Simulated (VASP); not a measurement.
# B2Ru: cell size against the level of theory, part 3 of 4

Which functional gives the lattice of B2Ru as experiment finds it, and is a dearer one worth its cost? The start is a cell from a database of measured crystal structures.

VASP 6.6.1, plane waves and PAW; the level of theory is named at each step.

Still holding for the runs below: The k-mesh is coarse for a metal.

So far. Step 3 (Relaxation with PBEsol): It ends at 8.846 Å³/atom, -1.4 % from the start, with -0.11 GPa left. The conventional cell has a = 2.846, b = 4.632 and c = 4.027 Å. Step 4 (Relaxation with r2SCAN): It ends at 8.980 Å³/atom, +0.1 % from the start, with -0.07 GPa left. The conventional cell has a = 2.866, b = 4.652 and c = 4.042 Å.

### 5. Relaxation with r2SCAN + rVV10

This step: r2SCAN with rVV10; plane waves and PAW (B, Ru_pv) (VASP 6.6.1).

LUSE_VDW switches on a nonlocal correlation term for dispersion.

The input, INCAR:

```
SYSTEM = B2Ru
PREC = Accurate
ENCUT = 520
EDIFF = 1E-06
NELM = 100
ISMEAR = -1
SIGMA = 0.05
LREAL = .FALSE.
ALGO = Normal
METAGGA = R2SCAN
LUSE_VDW = .TRUE.
IVDW_NL = 2
BPARAM = 11.95
CPARAM = 0.0093
LASPH = .TRUE.
NBANDS = 26
LORBIT = 11
LWAVE = .FALSE.
LCHARG = .FALSE.
KPAR = 4
IBRION = 2
NSW = 60
ISIF = 3
EDIFFG = -0.01
```

The input, POSCAR:

```
B2Ru
1.0
    2.8650000000      0.0000000000      0.0000000000
    0.0000000000      4.6450000000      0.0000000000
    0.0000000000      0.0000000000      4.0450000000
B Ru
4 2
Direct
    0.0000000000      0.8090000000      0.3610000000
    0.0000000000      0.1910000000      0.3610000000
    0.5000000000      0.3090000000      0.6390000000
    0.5000000000      0.6910000000      0.6390000000
    0.0000000000      0.0000000000      0.8492000000
    0.5000000000      0.5000000000      0.1508000000
```

The input, KPOINTS:

```
Automatic mesh
0
Gamma
7 4 5
0 0 0
```

Potentials, in the order of the species: B and Ru_pv (PBE family, release 64).

Command:

```sh
> mpirun -np 4 vasp_std
```

The log of the run:

```text
[banner, memory and clock lines left out]
running    4 mpi-ranks, on    1 nodes
[...]
|                                                                             |
|               ----> ADVICE to this user running VASP <----                  |
|                                                                             |
|     You have switched on vdW-DFT.                                           |
|     This routine was written and supplied by Jiri Klimes. We recommend      |
|     that you carefully read and cite the following publications:            |
|       J. Klimes, D.R. Bowler, A. Michelides                                 |
|          J. Phys.: Cond Matt. 22 022201 (2010)                              |
|       J. Klimes, D.R. Bowler, A. Michelides                                 |
|          Phys. Rev. B. 83, 195131 (2011)                                    |
|     and references therein.                                                 |
|                                                                             |

[...]
DAV:  13    -0.815048670730E+02   -0.83769E-06   -0.55823E-06  2016   0.160E-02
Total rVV10 correction in eV:      0.5523224    41.8817085
Total rVV10 correction in eV:      0.5523224    41.8817085
Total rVV10 correction in eV:      0.5523224    41.8817085
Total rVV10 correction in eV:      0.5523224    41.8817085
Total rVV10 correction in eV:      0.5523272    41.8817085
Total rVV10 correction in eV:      0.5523272    41.8817085
Total rVV10 correction in eV:      0.5523272    41.8817085
Total rVV10 correction in eV:      0.5523272    41.8817085
   1 F= -.81504867E+02 E0= -.81500649E+02  d E =-.815049E+02
[... from here on, the cycles between the ionic steps are left out ...]
   2 F= -.81516707E+02 E0= -.81513694E+02  d E =-.118395E-01
   3 F= -.81526987E+02 E0= -.81523437E+02  d E =-.221204E-01
   4 F= -.81527759E+02 E0= -.81524663E+02  d E =-.771638E-03
   5 F= -.81529198E+02 E0= -.81525911E+02  d E =-.221087E-02
   6 F= -.81530094E+02 E0= -.81526844E+02  d E =-.895876E-03
   7 F= -.81530276E+02 E0= -.81527020E+02  d E =-.107724E-02
   8 F= -.81530322E+02 E0= -.81527034E+02  d E =-.462653E-04
 trial-energy change:   -0.000046  1 .order   -0.000050   -0.000116    0.000016
 step:   0.8351(harm=  0.8351)  dis= 0.00062  next Energy=   -81.530327 (dE=-0.510E-04)
 reached required accuracy - stopping structural energy minimisation
```

The job ended after 3.1 min (4 MPI ranks of Intel Xeon 6975P-C (Granite Rapids), shared host; peak memory 1.2 GiB).

Parts of OUTCAR (step 5):

```text
  Total       -0.0370235     -0.0303845     -0.0284953      0.0000000      0.0000000      0.0000000
  in kB       -1.1052339     -0.9070464     -0.8506476      0.0000000      0.0000000      0.0000000
  external PRESSURE =      -0.9543093 kB  Pullay stress =       0.0000000 kB

 POSITION                                       TOTAL-FORCE (eV/Angst)
 -----------------------------------------------------------------------------------
      0.00000      3.73798      1.46341        -0.000000     -0.000523      0.002667
      0.00000      0.90884      1.46341         0.000000      0.000523      0.002667
      1.42993      1.41457      2.57520         0.000000     -0.000523     -0.002667
      1.42993      3.23224      2.57520         0.000000      0.000523     -0.002667
      0.00000      0.00000      3.42034         0.000000     -0.000000      0.000229
      1.42993      2.32341      0.61827         0.000000     -0.000000     -0.000229
 -----------------------------------------------------------------------------------
    total drift:                                0.000000     -0.000000     -0.000000

  FREE ENERGIE OF THE ION-ELECTRON SYSTEM (eV)
  ---------------------------------------------------
  free  energy   TOTEN  =       -81.5303218087 eV

  energy  without entropy=      -81.5237455674  energy(sigma->0) =      -81.52703369

[... 2 parts as in an earlier step ...]

[... 2 further parts left out ...]
[key lines of the parts left out:]
E-fermi :  10.5481
```

Relaxation path:

```csv
step,energy less that of the first step (eV),largest force (eV/Å),pressure (GPa),volume (Å³)
1,0.0000,0.4542,-1.50,53.83
2,-0.0118,0.5038,3.44,53.18
3,-0.0221,0.1212,1.30,53.44
4,-0.0229,0.0347,-1.52,53.88
5,-0.0243,0.0378,-0.27,53.68
6,-0.0252,0.0163,-0.05,53.65
7,-0.0254,0.0157,0.09,53.63
8,-0.0255,0.0027,-0.10,53.67
```

```csv
"conventional cell, symmetrised",before,after,change
a (Å),2.865,2.860,-0.2 %
b (Å),4.645,4.647,+0.0 %
c (Å),4.045,4.039,-0.2 %
volume (Å³/atom),8.97,8.95,-0.3 %
```

The atoms that moved most (Å, as changes of fractional coordinates times the final cell):

```csv
atom,dx,dy,dz,length
B4,0.000,0.021,-0.005,0.022
B1,0.000,-0.021,0.005,0.022
B3,0.000,-0.021,-0.005,0.022
B2,0.000,0.021,0.005,0.022
Ru6,0.000,0.000,0.009,0.009
Ru5,0.000,0.000,-0.009,0.009
```

Final coordinates:

```xyz
6
Lattice="2.8599 0.0000 0.0000 0.0000 4.6468 0.0000 0.0000 0.0000 4.0386" Properties=species:S:1:pos:R:3 pbc="T T T"
B     0.0000    3.7380    1.4634
B     0.0000    0.9088    1.4634
B     1.4299    1.4146    2.5752
B     1.4299    3.2322    2.5752
Ru    0.0000    0.0000    3.4203
Ru    1.4299    2.3234    0.6183
```

It ends at 8.945 Å³/atom, -0.3 % from the start, with -0.10 GPa left. The conventional cell has a = 2.860, b = 4.647 and c = 4.039 Å. Against plain r2SCAN, the dispersion term moves a by -0.2 %, b by -0.1 % and c by -0.1 %.

### 6. Relaxation with optB88-vdW

This step: optB88-vdW; plane waves and PAW (B, Ru_pv) (VASP 6.6.1).

optB88-vdW pairs nonlocal correlation with a B88-type exchange refitted to the binding of molecular dimers.

Edit INCAR of step 5 so:

```diff
@@ -9,7 +9,7 @@
 ALGO = Normal
-METAGGA = R2SCAN
+GGA = BO
+AGGAC = 0
 LUSE_VDW = .TRUE.
-IVDW_NL = 2
-BPARAM = 11.95
-CPARAM = 0.0093
+PARAM1 = 0.1833333333
+PARAM2 = 0.22
 LASPH = .TRUE.
```

POSCAR is that of step 5.

KPOINTS is that of step 5.

Command:

```sh
> mpirun -np 4 vasp_std
```

The log of the run:

```text
[banner, memory and clock lines left out]
running    4 mpi-ranks, on    1 nodes
[...]
[... a notice as in an earlier step ...]

 [... a notice as in an earlier step ...]

 LDA part: xc-table for (Slater+PW92), standard interpolation
 POSCAR, INCAR and KPOINTS ok, starting setup
[...]
entering main loop
       N       E                     dE             d eps       ncg     rms          rms(c)
DAV:   1     0.353915390819E+03    0.35392E+03   -0.22422E+04  1872   0.158E+03
DAV:   2    -0.274175461583E+02   -0.38133E+03   -0.37311E+03  1948   0.445E+02
DAV:   3    -0.432214626026E+02   -0.15804E+02   -0.15560E+02  2280   0.833E+01
DAV:   4    -0.434558377102E+02   -0.23438E+00   -0.23375E+00  2240   0.955E+00
[...]
DAV:  12    -0.373071122652E+02   -0.53071E-05   -0.25682E-05  2346   0.385E-02    0.125E-02
DAV:  13    -0.373071103629E+02    0.19023E-05   -0.10182E-05  2134   0.227E-02    0.190E-03
DAV:  14    -0.373071103271E+02    0.35800E-07   -0.52936E-07  1030   0.513E-03
   1 F= -.37307110E+02 E0= -.37302586E+02  d E =-.373071E+02
[... from here on, the cycles between the ionic steps are left out ...]
   2 F= -.37309538E+02 E0= -.37305560E+02  d E =-.242739E-02
   3 F= -.37325693E+02 E0= -.37321364E+02  d E =-.185822E-01
   4 F= -.37327051E+02 E0= -.37322951E+02  d E =-.135798E-02
   5 F= -.37327796E+02 E0= -.37323603E+02  d E =-.210296E-02
   6 F= -.37328256E+02 E0= -.37324088E+02  d E =-.459986E-03
   7 F= -.37328428E+02 E0= -.37324295E+02  d E =-.632183E-03
   8 F= -.37328458E+02 E0= -.37324272E+02  d E =-.298345E-04
 trial-energy change:   -0.000030  1 .order   -0.000032   -0.000094    0.000030
 step:   0.7667(harm=  0.7667)  dis= 0.00025  next Energy=   -37.328463 (dE=-0.355E-04)
 reached required accuracy - stopping structural energy minimisation
```

Run time: 2.3 min. Hardware: 4 MPI ranks; peak memory 1.5 GiB; 8.1 min of CPU time.

Parts of OUTCAR (step 6):

```text
  Total       -0.0141279      0.0036796      0.0427193      0.0000000      0.0000000      0.0000000
  in kB       -0.4149360      0.1080706      1.2546693      0.0000000      0.0000000      0.0000000
  external PRESSURE =       0.3159346 kB  Pullay stress =       0.0000000 kB

 POSITION                                       TOTAL-FORCE (eV/Angst)
 -----------------------------------------------------------------------------------
      2.87378      3.76456      1.47482        -0.000000     -0.002792     -0.001203
      2.87378      0.90698      1.47482        -0.000000      0.002792     -0.001203
      1.43689      1.42879      2.58861         0.000000     -0.002792      0.001203
      1.43689      3.24275      2.58861         0.000000      0.002792      0.001203
      0.00000      0.00000      3.44362         0.000000      0.000000      0.005928
      1.43689      2.33577      0.61981         0.000000      0.000000     -0.005928
 -----------------------------------------------------------------------------------
    total drift:                                0.000000      0.000000     -0.000000

  FREE ENERGIE OF THE ION-ELECTRON SYSTEM (eV)
  ---------------------------------------------------
  free  energy   TOTEN  =       -37.3284575527 eV

  energy  without entropy=      -37.3200861709  energy(sigma->0) =      -37.32427186

[... 2 parts as in an earlier step ...]

[... 2 further parts left out ...]
[key lines of the parts left out:]
E-fermi :  10.1988
```

It ends at 9.092 Å³/atom, +1.3 % from the start, with 0.03 GPa left. The conventional cell has a = 2.874, b = 4.672 and c = 4.063 Å.

### 7. Relaxation with optB86b-vdW

This step: optB86b-vdW; plane waves and PAW (B, Ru_pv) (VASP 6.6.1).

optB86b-vdW pairs nonlocal correlation with a less repulsive exchange of B86b form.

Edit INCAR of step 6 so:

```diff
@@ -9,7 +9,7 @@
 ALGO = Normal
-GGA = BO
+GGA = MK
 AGGAC = 0
 LUSE_VDW = .TRUE.
-PARAM1 = 0.1833333333
-PARAM2 = 0.22
+PARAM1 = 0.1234
+PARAM2 = 1
 LASPH = .TRUE.
```

POSCAR is that of step 6.

KPOINTS is that of step 6.

Command:

```sh
> mpirun -np 4 vasp_std
```

The log of the run:

```text
[... set-up lines as in an earlier step ...]
 entering main loop
       N       E                     dE             d eps       ncg     rms          rms(c)
DAV:   1     0.352235321656E+03    0.35224E+03   -0.22379E+04  1872   0.158E+03
DAV:   2    -0.288814785855E+02   -0.38112E+03   -0.37294E+03  1940   0.445E+02
DAV:   3    -0.447027681404E+02   -0.15821E+02   -0.15581E+02  2268   0.833E+01
DAV:   4    -0.449412553747E+02   -0.23849E+00   -0.23786E+00  2248   0.961E+00
[...]
DAV:  12    -0.387858451893E+02   -0.36952E-05   -0.19116E-05  2352   0.329E-02    0.115E-02
DAV:  13    -0.387858435692E+02    0.16201E-05   -0.83128E-06  2048   0.209E-02    0.149E-03
DAV:  14    -0.387858435735E+02   -0.42737E-08   -0.42328E-07  1014   0.478E-03
   1 F= -.38785844E+02 E0= -.38781325E+02  d E =-.387858E+02
[... from here on, the cycles between the ionic steps are left out ...]
   2 F= -.38799174E+02 E0= -.38795756E+02  d E =-.133309E-01
   3 F= -.38802272E+02 E0= -.38798475E+02  d E =-.164285E-01
   4 F= -.38803090E+02 E0= -.38799367E+02  d E =-.817465E-03
   5 F= -.38803099E+02 E0= -.38799369E+02  d E =-.826617E-03
   6 F= -.38803569E+02 E0= -.38799846E+02  d E =-.470609E-03
   7 F= -.38803581E+02 E0= -.38799860E+02  d E =-.482392E-03
   8 F= -.38803645E+02 E0= -.38799919E+02  d E =-.639957E-04
 trial-energy change:   -0.000064  1 .order   -0.000066   -0.000126   -0.000005
 step:   0.9290(harm=  0.9290)  dis= 0.00068  next Energy=   -38.803647 (dE=-0.656E-04)
 reached required accuracy - stopping structural energy minimisation
```

Run time: 2.6 min. Hardware: 4 MPI ranks; peak memory 1.5 GiB.

OUTCAR, selected parts (step 7):

```text
  Total       -0.0064088     -0.0178065      0.0022782      0.0000000      0.0000000      0.0000000
  in kB       -0.1903808     -0.5289599      0.0676757      0.0000000      0.0000000      0.0000000
  external PRESSURE =      -0.2172217 kB  Pullay stress =       0.0000000 kB

 POSITION                                       TOTAL-FORCE (eV/Angst)
 -----------------------------------------------------------------------------------
      0.00000      3.74943      1.46788         0.000000      0.000316      0.000252
      0.00000      0.90791      1.46788         0.000000     -0.000316      0.000252
      1.42971      1.42076      2.58209        -0.000000      0.000316     -0.000252
      1.42971      3.23658      2.58209        -0.000000     -0.000316     -0.000252
      0.00000      0.00000      3.43573         0.000000      0.000000      0.001231
      1.42971      2.32867      0.61424         0.000000      0.000000     -0.001231
 -----------------------------------------------------------------------------------
    total drift:                                0.000000     -0.000000     -0.000000

  FREE ENERGIE OF THE ION-ELECTRON SYSTEM (eV)
  ---------------------------------------------------
  free  energy   TOTEN  =       -38.8036450918 eV

  energy  without entropy=      -38.7961921897  energy(sigma->0) =      -38.79991864

[... 2 parts as in an earlier step ...]

[... 2 further parts left out ...]
[key lines of the parts left out:]
E-fermi :  10.4269
```

It ends at 8.989 Å³/atom, +0.2 % from the start, with -0.02 GPa left. The conventional cell has a = 2.859, b = 4.657 and c = 4.050 Å.

### 8. Relaxation with r2SCAN + D4

This step: r2SCAN with D4; plane waves and PAW (B, Ru_pv) (VASP 6.6.1).

A dispersion term adds the long-range attraction that semilocal functionals lack. D4 lets the coefficients depend on atomic charges too.

Edit INCAR of step 7 so:

```diff
@@ -9,7 +9,8 @@
 ALGO = Normal
-GGA = MK
-AGGAC = 0
-LUSE_VDW = .TRUE.
-PARAM1 = 0.1234
-PARAM2 = 1
+METAGGA = R2SCAN
+IVDW = 13
+VDW_S6 = 1
+VDW_S8 = 0.6018749
+VDW_A1 = 0.51559235
+VDW_A2 = 5.77342911
 LASPH = .TRUE.
```

POSCAR is that of step 7.

KPOINTS is that of step 7.

Command:

```sh
> mpirun -np 4 vasp_std
```

The log of the run:

```text
[... set-up lines as in an earlier step ...]
 entering main loop
       N       E                     dE             d eps       ncg     rms          rms(c)
[... 13 cycles as in an earlier step ...]
   1 F= -.82898131E+02 E0= -.82893901E+02  d E =-.828981E+02
[... from here on, the cycles between the ionic steps are left out ...]
   2 F= -.82900374E+02 E0= -.82897300E+02  d E =-.224321E-02
   3 F= -.82922362E+02 E0= -.82918658E+02  d E =-.242317E-01
   4 F= -.82924373E+02 E0= -.82921304E+02  d E =-.201024E-02
   5 F= -.82925798E+02 E0= -.82922488E+02  d E =-.343554E-02
   6 F= -.82926696E+02 E0= -.82923418E+02  d E =-.898652E-03
   7 F= -.82926938E+02 E0= -.82923649E+02  d E =-.113986E-02
   8 F= -.82926977E+02 E0= -.82923675E+02  d E =-.391744E-04
 trial-energy change:   -0.000039  1 .order   -0.000042   -0.000095    0.000011
 step:   0.8749(harm=  0.8749)  dis= 0.00059  next Energy=   -82.926980 (dE=-0.425E-04)
 reached required accuracy - stopping structural energy minimisation
```

It took 1.9 min on 4 MPI ranks; peak memory 0.79 GiB; 6.5 min of CPU time.

From OUTCAR (step 8):

```text
  Edisp (eV):   -0.84662

  Total      -0.02341    -0.01366    -0.02879     0.00000     0.00000     0.00000
  in kB      -0.70176    -0.40939    -0.86275     0.00000     0.00000     0.00000
  external pressure =       -0.66 kB  Pullay stress =        0.00 kB

 POSITION                                       TOTAL-FORCE (eV/Angst)
 -----------------------------------------------------------------------------------
      2.85683      3.73277      1.46158        -0.000000      0.000685      0.001953
      2.85683      0.90764      1.46158        -0.000000     -0.000685      0.001953
      1.42841      1.41257      2.57073         0.000000      0.000685     -0.001953
      1.42841      3.22784      2.57073         0.000000     -0.000685     -0.001953
      2.85683      0.00000      3.41460        -0.000000      0.000000      0.000225
      1.42841      2.32020      0.61770        -0.000000      0.000000     -0.000225
 -----------------------------------------------------------------------------------
    total drift:                                0.000000      0.000000      0.000000

  FREE ENERGIE OF THE ION-ELECTRON SYSTEM (eV)
  ---------------------------------------------------
  free  energy   TOTEN  =       -82.9269768375 eV

  energy  without entropy=      -82.9203732759  energy(sigma->0) =      -82.92367506

[... 2 parts as in an earlier step ...]

[... 2 further parts left out ...]
[key lines of the parts left out:]
E-fermi :  10.6091
```

Dispersion corrections of this kind ignore metallic screening and tend to overbind metals.

It ends at 8.909 Å³/atom, -0.7 % from the start, with -0.07 GPa left. The conventional cell has a = 2.857, b = 4.640 and c = 4.032 Å. Against plain r2SCAN, the dispersion term moves a by -0.3 %, b by -0.2 % and c by -0.2 %.

(Part 3 of 4 ends here.)

[Lines on the potential files, build, host, timing and source positions are cut from VASP's logs without a mark.]

[Logs are printed without paths, hosts, clocks, repeated set-up lines and the standing remarks that a program may print on its own settings, such as how far it seeks lower states.]

[Hosts, paths, dates, database ids (printed as entryN), source tags and the programs' standing remarks are cut or masked in the printed files.]

[A measured line is paired with the nearest computed mode of its activity, which favours agreement.]

[In band tables of VASP the shares of atoms and orbitals are scaled to a sum of 1 inside the atoms' spheres.]
